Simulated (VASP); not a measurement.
# NbCo2 (Fd-3m) in VASP: notebook

NbCo2 is run at these levels: PBEsol; tasks: single point.

Program: VASP 6.6.1. These are calculated values, not measurements. Logs are shortened: lines on timing, memory, paths and dates and some standing lists are left out, and cuts for length are marked.

### Step 1. The cell of the first run

Symmetry: Fd-3m, No. 227, cubic system. Conventional cell: a = 6.645 Å, b = 6.645 Å, c = 6.645 Å, α = 90.00°, β = 90.00°, γ = 90.00°. Nb (site symmetry -43m) has 12 Co at 2.76 Å and 4 Nb at 2.88 Å within 3.6 Å. Co (site symmetry -3m) has 6 Co at 2.35 Å and 6 Nb at 2.76 Å within 3.1 Å.

### Step 2. Single point, PBEsol

The input, INCAR:

```
SYSTEM = NbCo2
  PREC = Accurate
  ENCUT = 520
  EDIFF = 1E-6
  ISMEAR = 0
  SIGMA = 0.1
  LREAL = .FALSE.
  LASPH = .TRUE.
  NELM = 100
  ALGO = Fast
  ISIF = 2
  LWAVE = .FALSE.
  LCHARG = .FALSE.
  GGA = PS
  NBANDS = 40
```

The input, KPOINTS:

```
Automatic mesh
0
G
  10 10 10
  0 0 0
```

The input, POSCAR:

```
NbCo2
1.0
    0.0000000000      3.3226585656      3.3226585656
    3.3226585656      0.0000000000      3.3226585656
    3.3226585656      3.3226585656      0.0000000000
Nb Co
2 4
Direct
    0.5000000000      0.5000000000      0.5000000000
    0.7500000000      0.7500000000      0.7500000000
    0.1250000000      0.1250000000      0.1250000000
    0.6250000000      0.1250000000      0.1250000000
    0.1250000000      0.1250000000      0.6250000000
    0.1250000000      0.6250000000      0.1250000000
```

Potentials or basis: VASP PAW PBE potentials, release 64 (Nb_sv, Co).

The run is started by

```
> cat potpaw_PBE.64/Nb_sv/POTCAR potpaw_PBE.64/Co/POTCAR > POTCAR
> mpirun -np 1 vasp_std > vasp.out
```

OUTCAR:

```text
SYSTEM = NbCo2
   PREC = Accurate
   ENCUT = 520
   EDIFF = 1E-6
   ISMEAR = 0
   LREAL = .FALSE.
   LASPH = .TRUE.
   NELM = 100
   ISIF = 2
   GGA = PS

 ion  position               nearest neighbor table
   1  0.500  0.500  0.500-   3 2.76   5 2.76   6 2.76   3 2.76   4 2.76   5 2.76   3 2.76   4 2.76
                             6 2.76   4 2.76   5 2.76   6 2.76   2 2.88   2 2.88   2 2.88   2 2.88
   2  0.750  0.750  0.750-   4 2.76   5 2.76   6 2.76   3 2.76   4 2.76   6 2.76   3 2.76   4 2.76
                             5 2.76   3 2.76   5 2.76   6 2.76   1 2.88   1 2.88   1 2.88   1 2.88
   3  0.125  0.125  0.125-   4 2.35   5 2.35   6 2.35   5 2.35   6 2.35   4 2.35   1 2.76   2 2.76
                             1 2.76   2 2.76   1 2.76   2 2.76
   4  0.625  0.125  0.125-   3 2.35   5 2.35   6 2.35   3 2.35   5 2.35   6 2.35   2 2.76   1 2.76
                             1 2.76   2 2.76   2 2.76   1 2.76
   5  0.125  0.125  0.625-   3 2.35   3 2.35   4 2.35   6 2.35   6 2.35   4 2.35   1 2.76   2 2.76
                             1 2.76   2 2.76   1 2.76   2 2.76
   6  0.125  0.625  0.125-   3 2.35   5 2.35   3 2.35   4 2.35   5 2.35   4 2.35   2 2.76   1 2.76
                             2 2.76   2 2.76   1 2.76   1 2.76

  LATTYP: Found a face centered cubic cell.
 ALAT       =     6.6453171312

  Lattice vectors:

 A1 = (   0.0000000000,   3.3226585656,   3.3226585656)
 A2 = (   3.3226585656,   0.0000000000,   3.3226585656)
 A3 = (   3.3226585656,   3.3226585656,   0.0000000000)

Analysis of symmetry for initial positions (statically):
=====================================================================
 Subroutine PRICEL returns:
 Original cell was already a primitive cell.

 Routine SETGRP: Setting up the symmetry group for a
 face centered cubic supercell.

 Subroutine GETGRP returns: Found 48 space group operations
 (whereof 24 operations were pure point group operations)
 out of a pool of 48 trial point group operations.

The static configuration has the point symmetry T_d .
 The point group associated with its full space group is O_h .

Analysis of symmetry for dynamics (positions and initial velocities):
=====================================================================
 Subroutine PRICEL returns:
 Original cell was already a primitive cell.

 Routine SETGRP: Setting up the symmetry group for a
 face centered cubic supercell.

 Subroutine GETGRP returns: Found 48 space group operations
 (whereof 24 operations were pure point group operations)
 out of a pool of 48 trial point group operations.

The dynamic configuration has the point symmetry T_d .
 The point group associated with its full space group is O_h .

 Subroutine INISYM returns: Found 48 space group operations
 (whereof 24 operations are pure point group operations),
 and found     1 'primitive' translations
[... 106 lines left out ...]
   NSW    =      0    number of steps for IOM
   IBRION =     -1    ionic relax: 0-MD 1-quasi-New 2-CG
   NFREE  =      0    steps in history (QN), initial steepest desc. (CG)
   ISIF   =      2    stress and relaxation
   ISYM   =      2    0-nonsym 1-usesym 2-fastsym
   POTIM  = 0.5000    time-step for ionic-motion
   TEBEG  =    0.0;   TEEND  =   0.0 temperature during run
   PSTRESS=    0.0 pullay stress
   NELECT =      62.0000    total number of electrons
   NUPDOWN=      -1.0000    fix difference up-down
   EMIN   =  10.00;   EMAX   =-10.00  energy-range for DOS
   EFERMI =   0.00;   METHOD = LEGACY
   ISMEAR =     0;   SIGMA  =   0.10  broadening in eV -4-tet -1-fermi 0-gaus
   EFERMI_NEDOS =   21; number of points for ismear=-14 and -15
   IALGO  =     68    algorithm
   IMIX   =      4    mixing-type and parameters
     AMIX     =   0.40;   BMIX     =  1.00
     AMIX_MAG =   1.60;   BMIX_MAG =  1.00
  volume/ion in A,a.u.               =      12.23        82.51
  Fermi-wavevector in a.u.,A,eV,Ry     =   1.547782  2.924883 32.594496  2.395628
  Thomas-Fermi vector in A             =   2.652826
   LORBIT       =      0    0 simple, 1 ext, 2 COOP (PROOUT), +10 PAW based schemes
   GGA     = PS    functional components
   LHFCALC =     F    Hartree Fock is set to
   AEXX    =    0.0000 exact exchange contribution
   IVDW    =     0    specifies the selected vdW correction
   LEPSILON=     F    determine dielectric tensor
   LRPA    =     F    only Hartree local field effects (RPA)
 non-spin polarized calculation
 RMM-DIIS sequential band-by-band and
 Gauss-broadening in eV      SIGMA  =   0.10
  energy-cutoff  :      520.00
  volume of cell :       73.36
 maximum number of plane-waves:      1996
   NGX = 17   NGY = 17   NGZ = 17

 number of electron      61.9999982 magnetization

 Free energy of the ion-electron system (eV)
  ---------------------------------------------------
  ext. energy  EPLUGINS =         0.00000000
  ---------------------------------------------------
  free energy    TOTEN  =       -54.07370031 eV

  energy without entropy =      -54.02906977  energy(sigma->0) =      -54.05138504

 E-fermi :  11.8750     XC(G=0): -13.6271

 val. band max:       11.8726488334   @ k =  -0.4000   0.4000   0.0000
 cond. band min:      11.8818715003   @ k =   0.5000   0.2000   0.0000
 fundamental gap:      0.0092226669
 Fermi energy:        11.8750175578

 k-point     1 :       0.0000    0.0000    0.0000
  band No.  band energies     occupation
      1     -43.0455      2.00000
      2     -42.8476      2.00000
      3     -19.2911      2.00000
      4     -19.2911      2.00000
      5     -19.2911      2.00000
      6     -18.8386      2.00000
[... 1021 lines left out ...]
     39      14.8125      0.00000
     40      15.3385      0.00000

 [... further k-points ...]
[... 5 lines left out ...]
  --------------------------------------------------------------------------------------
  -------------------------------------------------------------------------------------
  Total       -0.4068870     -0.4068870     -0.4068870     -0.0000000     -0.0000000     -0.0000000
  in kB       -8.8858156     -8.8858156     -8.8858156     -0.0000000     -0.0000000     -0.0000000
  external PRESSURE =      -8.8858156 kB  Pullay stress =       0.0000000 kB

 VOLUME and BASIS-vectors are now :
 -----------------------------------------------------------------------------
  energy-cutoff  :      520.00
  volume of cell :       73.36
      direct lattice vectors                 reciprocal lattice vectors
     0.000000000  3.322658566  3.322658566    -0.150481908  0.150481908  0.150481908
     3.322658566  0.000000000  3.322658566     0.150481908 -0.150481908  0.150481908
     3.322658566  3.322658566  0.000000000     0.150481908  0.150481908 -0.150481908

 POSITION                                       TOTAL-FORCE (eV/Angst)
 -----------------------------------------------------------------------------------
      3.32266      3.32266      3.32266        -0.000000      0.000000      0.000000
      4.98399      4.98399      4.98399        -0.000000     -0.000000     -0.000000
      0.83066      0.83066      0.83066         0.000000      0.000000      0.000000
      0.83066      2.49199      2.49199         0.000000      0.000000      0.000000
      2.49199      2.49199      0.83066         0.000000      0.000000      0.000000
      2.49199      0.83066      2.49199         0.000000      0.000000      0.000000
 -----------------------------------------------------------------------------------
    total drift:                                0.000000      0.000000      0.000000

  FREE ENERGIE OF THE ION-ELECTRON SYSTEM (eV)
  ---------------------------------------------------
  free  energy   TOTEN  =       -54.0737003121 eV

  energy  without entropy=      -54.0290697682  energy(sigma->0) =      -54.05138504
```

Run time: 2.2 min. Hardware: 1 thread of Intel Xeon 6975P-C (Granite Rapids), shared host; peak memory 0.27 GiB.

What came out:

| Quantity | Value |
| --- | --- |
| Free energy | -54.0737 eV |
| Pressure | -0.9 GPa |
| Band gap on the k mesh | zero (bands 31 and 32 overlap by 0.53 eV) |

Caveat: the PAW data sets were made with another functional, which shifts forces and pressure a little; the run has no spin polarisation. Spin polarisation is off, so any magnetic state and its effect on volume and gap are missing.

### Step 3. Single point, PBEsol

The input, INCAR:

```
  PREC = Accurate
  ENCUT = 520
  EDIFF = 1E-6
  ISMEAR = 0
  SIGMA = 0.1
  LREAL = False
  LASPH = True
  NELM = 100
  ALGO = Fast
  ISIF = 2
  LWAVE = False
  LCHARG = True
  GGA = PS
  LELF = True
  LVHAR = True
  NBANDS = 40
```

The input, KPOINTS:

```
regular mesh
0
Gamma
  10 10 10
```

POSCAR is that of step 2.

Potentials or basis: VASP PAW PBE potentials, release 64 (Nb_sv, Co).

The run is started by

```
> cat potpaw_PBE.64/Nb_sv/POTCAR potpaw_PBE.64/Co/POTCAR > POTCAR
> mpirun -np 1 vasp_std > vasp.out
```

OUTCAR:

```text
PREC = Accurate
   ENCUT = 520
   EDIFF = 1E-6
   ISMEAR = 0
   LREAL = False
   LASPH = True
   NELM = 100
   ISIF = 2
   GGA = PS

 ion  position               nearest neighbor table
   1  0.500  0.500  0.500-   3 2.76   5 2.76   6 2.76   3 2.76   4 2.76   5 2.76   3 2.76   4 2.76
                             6 2.76   4 2.76   5 2.76   6 2.76   2 2.88   2 2.88   2 2.88   2 2.88
   2  0.750  0.750  0.750-   4 2.76   5 2.76   6 2.76   3 2.76   4 2.76   6 2.76   3 2.76   4 2.76
                             5 2.76   3 2.76   5 2.76   6 2.76   1 2.88   1 2.88   1 2.88   1 2.88
   3  0.125  0.125  0.125-   4 2.35   5 2.35   6 2.35   5 2.35   6 2.35   4 2.35   1 2.76   2 2.76
                             1 2.76   2 2.76   1 2.76   2 2.76
   4  0.625  0.125  0.125-   3 2.35   5 2.35   6 2.35   3 2.35   5 2.35   6 2.35   2 2.76   1 2.76
                             1 2.76   2 2.76   2 2.76   1 2.76
   5  0.125  0.125  0.625-   3 2.35   3 2.35   4 2.35   6 2.35   6 2.35   4 2.35   1 2.76   2 2.76
                             1 2.76   2 2.76   1 2.76   2 2.76
   6  0.125  0.625  0.125-   3 2.35   5 2.35   3 2.35   4 2.35   5 2.35   4 2.35   2 2.76   1 2.76
                             2 2.76   2 2.76   1 2.76   1 2.76

  LATTYP: Found a face centered cubic cell.
 ALAT       =     6.6453171312

  Lattice vectors:

 A1 = (   0.0000000000,   3.3226585656,   3.3226585656)
 A2 = (   3.3226585656,   0.0000000000,   3.3226585656)
 A3 = (   3.3226585656,   3.3226585656,   0.0000000000)

Analysis of symmetry for initial positions (statically):
=====================================================================
 Subroutine PRICEL returns:
 Original cell was already a primitive cell.

 Routine SETGRP: Setting up the symmetry group for a
 face centered cubic supercell.

 Subroutine GETGRP returns: Found 48 space group operations
 (whereof 24 operations were pure point group operations)
 out of a pool of 48 trial point group operations.

The static configuration has the point symmetry T_d .
 The point group associated with its full space group is O_h .

Analysis of symmetry for dynamics (positions and initial velocities):
=====================================================================
[... 141 lines left out ...]
  Fermi-wavevector in a.u.,A,eV,Ry     =   1.547782  2.924883 32.594496  2.395628
  Thomas-Fermi vector in A             =   2.652826
   LORBIT       =      0    0 simple, 1 ext, 2 COOP (PROOUT), +10 PAW based schemes
   GGA     = PS    functional components
   LHFCALC =     F    Hartree Fock is set to
   AEXX    =    0.0000 exact exchange contribution
   IVDW    =     0    specifies the selected vdW correction
   LEPSILON=     F    determine dielectric tensor
   LRPA    =     F    only Hartree local field effects (RPA)
 non-spin polarized calculation
 RMM-DIIS sequential band-by-band and
 Gauss-broadening in eV      SIGMA  =   0.10
  energy-cutoff  :      520.00
  volume of cell :       73.36
 maximum number of plane-waves:      1996
   NGX = 17   NGY = 17   NGZ = 17

 number of electron      61.9999982 magnetization

 Free energy of the ion-electron system (eV)
  ---------------------------------------------------
  ext. energy  EPLUGINS =         0.00000000
  ---------------------------------------------------
  free energy    TOTEN  =       -54.07370031 eV

  energy without entropy =      -54.02906977  energy(sigma->0) =      -54.05138504

 E-fermi :  11.8750     XC(G=0): -13.6271

 val. band max:       11.8726488334   @ k =  -0.4000   0.4000   0.0000
 cond. band min:      11.8818715003   @ k =   0.5000   0.2000   0.0000
 fundamental gap:      0.0092226669
 Fermi energy:        11.8750175578

 k-point     1 :       0.0000    0.0000    0.0000
  band No.  band energies     occupation
      1     -43.0455      2.00000
      2     -42.8476      2.00000
      3     -19.2911      2.00000
      4     -19.2911      2.00000
      5     -19.2911      2.00000
      6     -18.8386      2.00000
[... 1021 lines left out ...]
     39      14.8125      0.00000
     40      15.3385      0.00000

 [... further k-points ...]
[... 5 lines left out ...]
  --------------------------------------------------------------------------------------
  -------------------------------------------------------------------------------------
  Total       -0.4068870     -0.4068870     -0.4068870     -0.0000000     -0.0000000     -0.0000000
  in kB       -8.8858156     -8.8858156     -8.8858156     -0.0000000     -0.0000000     -0.0000000
  external PRESSURE =      -8.8858156 kB  Pullay stress =       0.0000000 kB

 VOLUME and BASIS-vectors are now :
 -----------------------------------------------------------------------------
  energy-cutoff  :      520.00
  volume of cell :       73.36
      direct lattice vectors                 reciprocal lattice vectors
     0.000000000  3.322658566  3.322658566    -0.150481908  0.150481908  0.150481908
     3.322658566  0.000000000  3.322658566     0.150481908 -0.150481908  0.150481908
     3.322658566  3.322658566  0.000000000     0.150481908  0.150481908 -0.150481908

 POSITION                                       TOTAL-FORCE (eV/Angst)
 -----------------------------------------------------------------------------------
      3.32266      3.32266      3.32266        -0.000000      0.000000      0.000000
      4.98399      4.98399      4.98399        -0.000000     -0.000000     -0.000000
      0.83066      0.83066      0.83066         0.000000      0.000000      0.000000
      0.83066      2.49199      2.49199         0.000000      0.000000      0.000000
      2.49199      2.49199      0.83066         0.000000      0.000000      0.000000
      2.49199      0.83066      2.49199         0.000000      0.000000      0.000000
 -----------------------------------------------------------------------------------
    total drift:                                0.000000      0.000000      0.000000

  FREE ENERGIE OF THE ION-ELECTRON SYSTEM (eV)
  ---------------------------------------------------
  free  energy   TOTEN  =       -54.0737003121 eV

  energy  without entropy=      -54.0290697682  energy(sigma->0) =      -54.05138504
```

OSZICAR:

```text
N       E                     dE             d eps       ncg     rms          rms(c)
DAV:   1     0.704483929377E+03    0.70448E+03   -0.28773E+04  3760   0.198E+03
DAV:   2     0.210873165537E+02   -0.68340E+03   -0.65798E+03  3800   0.542E+02
DAV:   3    -0.511318846233E+02   -0.72219E+02   -0.65676E+02  4592   0.197E+02
[... 17 lines left out ...]
RMM:  21    -0.540736943912E+02   -0.57035E-05   -0.57001E-05  5565   0.275E-02    0.208E-02
RMM:  22    -0.540736958821E+02   -0.14909E-05   -0.35235E-05  5801   0.290E-02    0.134E-02
RMM:  23    -0.540736979682E+02   -0.20861E-05   -0.22615E-05  5258   0.238E-02    0.601E-03
RMM:  24    -0.540736994658E+02   -0.14976E-05   -0.13962E-05  4253   0.191E-02    0.377E-03
RMM:  25    -0.540737003121E+02   -0.84635E-06   -0.86200E-06  4407   0.194E-02
   1 F= -.54073700E+02 E0= -.54051385E+02  d E =-.446305E-01
```

It took 2.4 min on 1 thread of Intel Xeon 6975P-C (Granite Rapids), shared host; peak memory 0.27 GiB.

Results:

```yaml
Free_energy: -54.0737 eV
Pressure: -0.9 GPa
Band_gap_on_the_k_mesh: zero (bands 31 and 32 overlap by 0.53 eV)
```

Levels at points of the mesh, in eV from the Fermi level:
| k point | band 28 | band 29 | band 30 | band 31 | band 32 | band 33 | band 34 | band 35 |
| --- | --- | --- | --- | --- | --- | --- | --- | --- |
| (0.00, 0.00, 0.00) | -0.78 | -0.66 | -0.66 | -0.66 | 0.73 | 0.73 | 0.73 | 0.84 |
| (0.50, 0.00, 0.00) | -0.44 | -0.44 | -0.40 | -0.40 | 0.36 | 0.36 | 0.68 | 0.73 |
| (0.50, 0.50, 0.00) | -0.65 | -0.62 | -0.62 | -0.32 | -0.32 | 0.65 | 0.65 | 1.57 |

Caveat: the PAW data sets were made with another functional, which shifts forces and pressure a little; the run has no spin polarisation. Spin polarisation is off, so any magnetic state and its effect on volume and gap are missing.

### Step 4. Single point, PBEsol (12.59 Å³/atom)

This run uses another cell than the first one, of 12.59 Å³/atom.

The input, INCAR:

```
SYSTEM = NbCo2
  PREC = Accurate
  ENCUT = 520
  EDIFF = 1E-7
  ISMEAR = 0
  SIGMA = 0.1
  LREAL = .FALSE.
  LASPH = .TRUE.
  NELM = 60
  ALGO = Fast
  ISIF = 2
  LWAVE = .FALSE.
  LCHARG = .FALSE.
  GGA = PS
  NBANDS = 40
```

The input, KPOINTS:

```
regular mesh
0
G
  10 10 10
  0 0 0
```

POSCAR: that of step 3 with these lines changed.

```diff
@@ -2,5 +2,5 @@
 1.0
-    0.0000000000      3.3226585656      3.3226585656
-    3.3226585656      0.0000000000      3.3226585656
-    3.3226585656      3.3226585656      0.0000000000
+    0.0000000000      3.3555583147      3.3555583147
+    3.3555583147      0.0000000000      3.3555583147
+    3.3555583147      3.3555583147      0.0000000000
 Nb Co
```

The run is started by

```
> cat potpaw_PBE.64/Nb_sv/POTCAR potpaw_PBE.64/Co/POTCAR > POTCAR
> mpirun -np 1 vasp_std > vasp.out
```

Run time: 3.5 min. Hardware: 1 thread of Intel Xeon 6975P-C (Granite Rapids), shared host; peak memory 0.27 GiB.

It converged, with:

| Property | Result |
| --- | --- |
| Free energy | -54.0129 eV |
| Pressure | -7.9 GPa |
| Band gap on the k mesh | zero (bands 31 and 32 overlap by 0.50 eV) |

Levels at points of the mesh, in eV from the Fermi level:
```tsv
k point	band 29	band 30	band 31	band 32	band 33	band 34
(0.00, 0.00, 0.00)	-0.63	-0.63	-0.63	0.70	0.70	0.70
(0.50, 0.00, 0.00)	-0.42	-0.37	-0.37	0.35	0.35	0.67
(0.50, 0.50, 0.00)	-0.59	-0.59	-0.31	-0.31	0.63	0.63
```

Caveat: the cell stands under tension; the PAW data sets were made with another functional, which shifts forces and pressure a little; the run has no spin polarisation. Spin polarisation is off, so any magnetic state and its effect on volume and gap are missing.
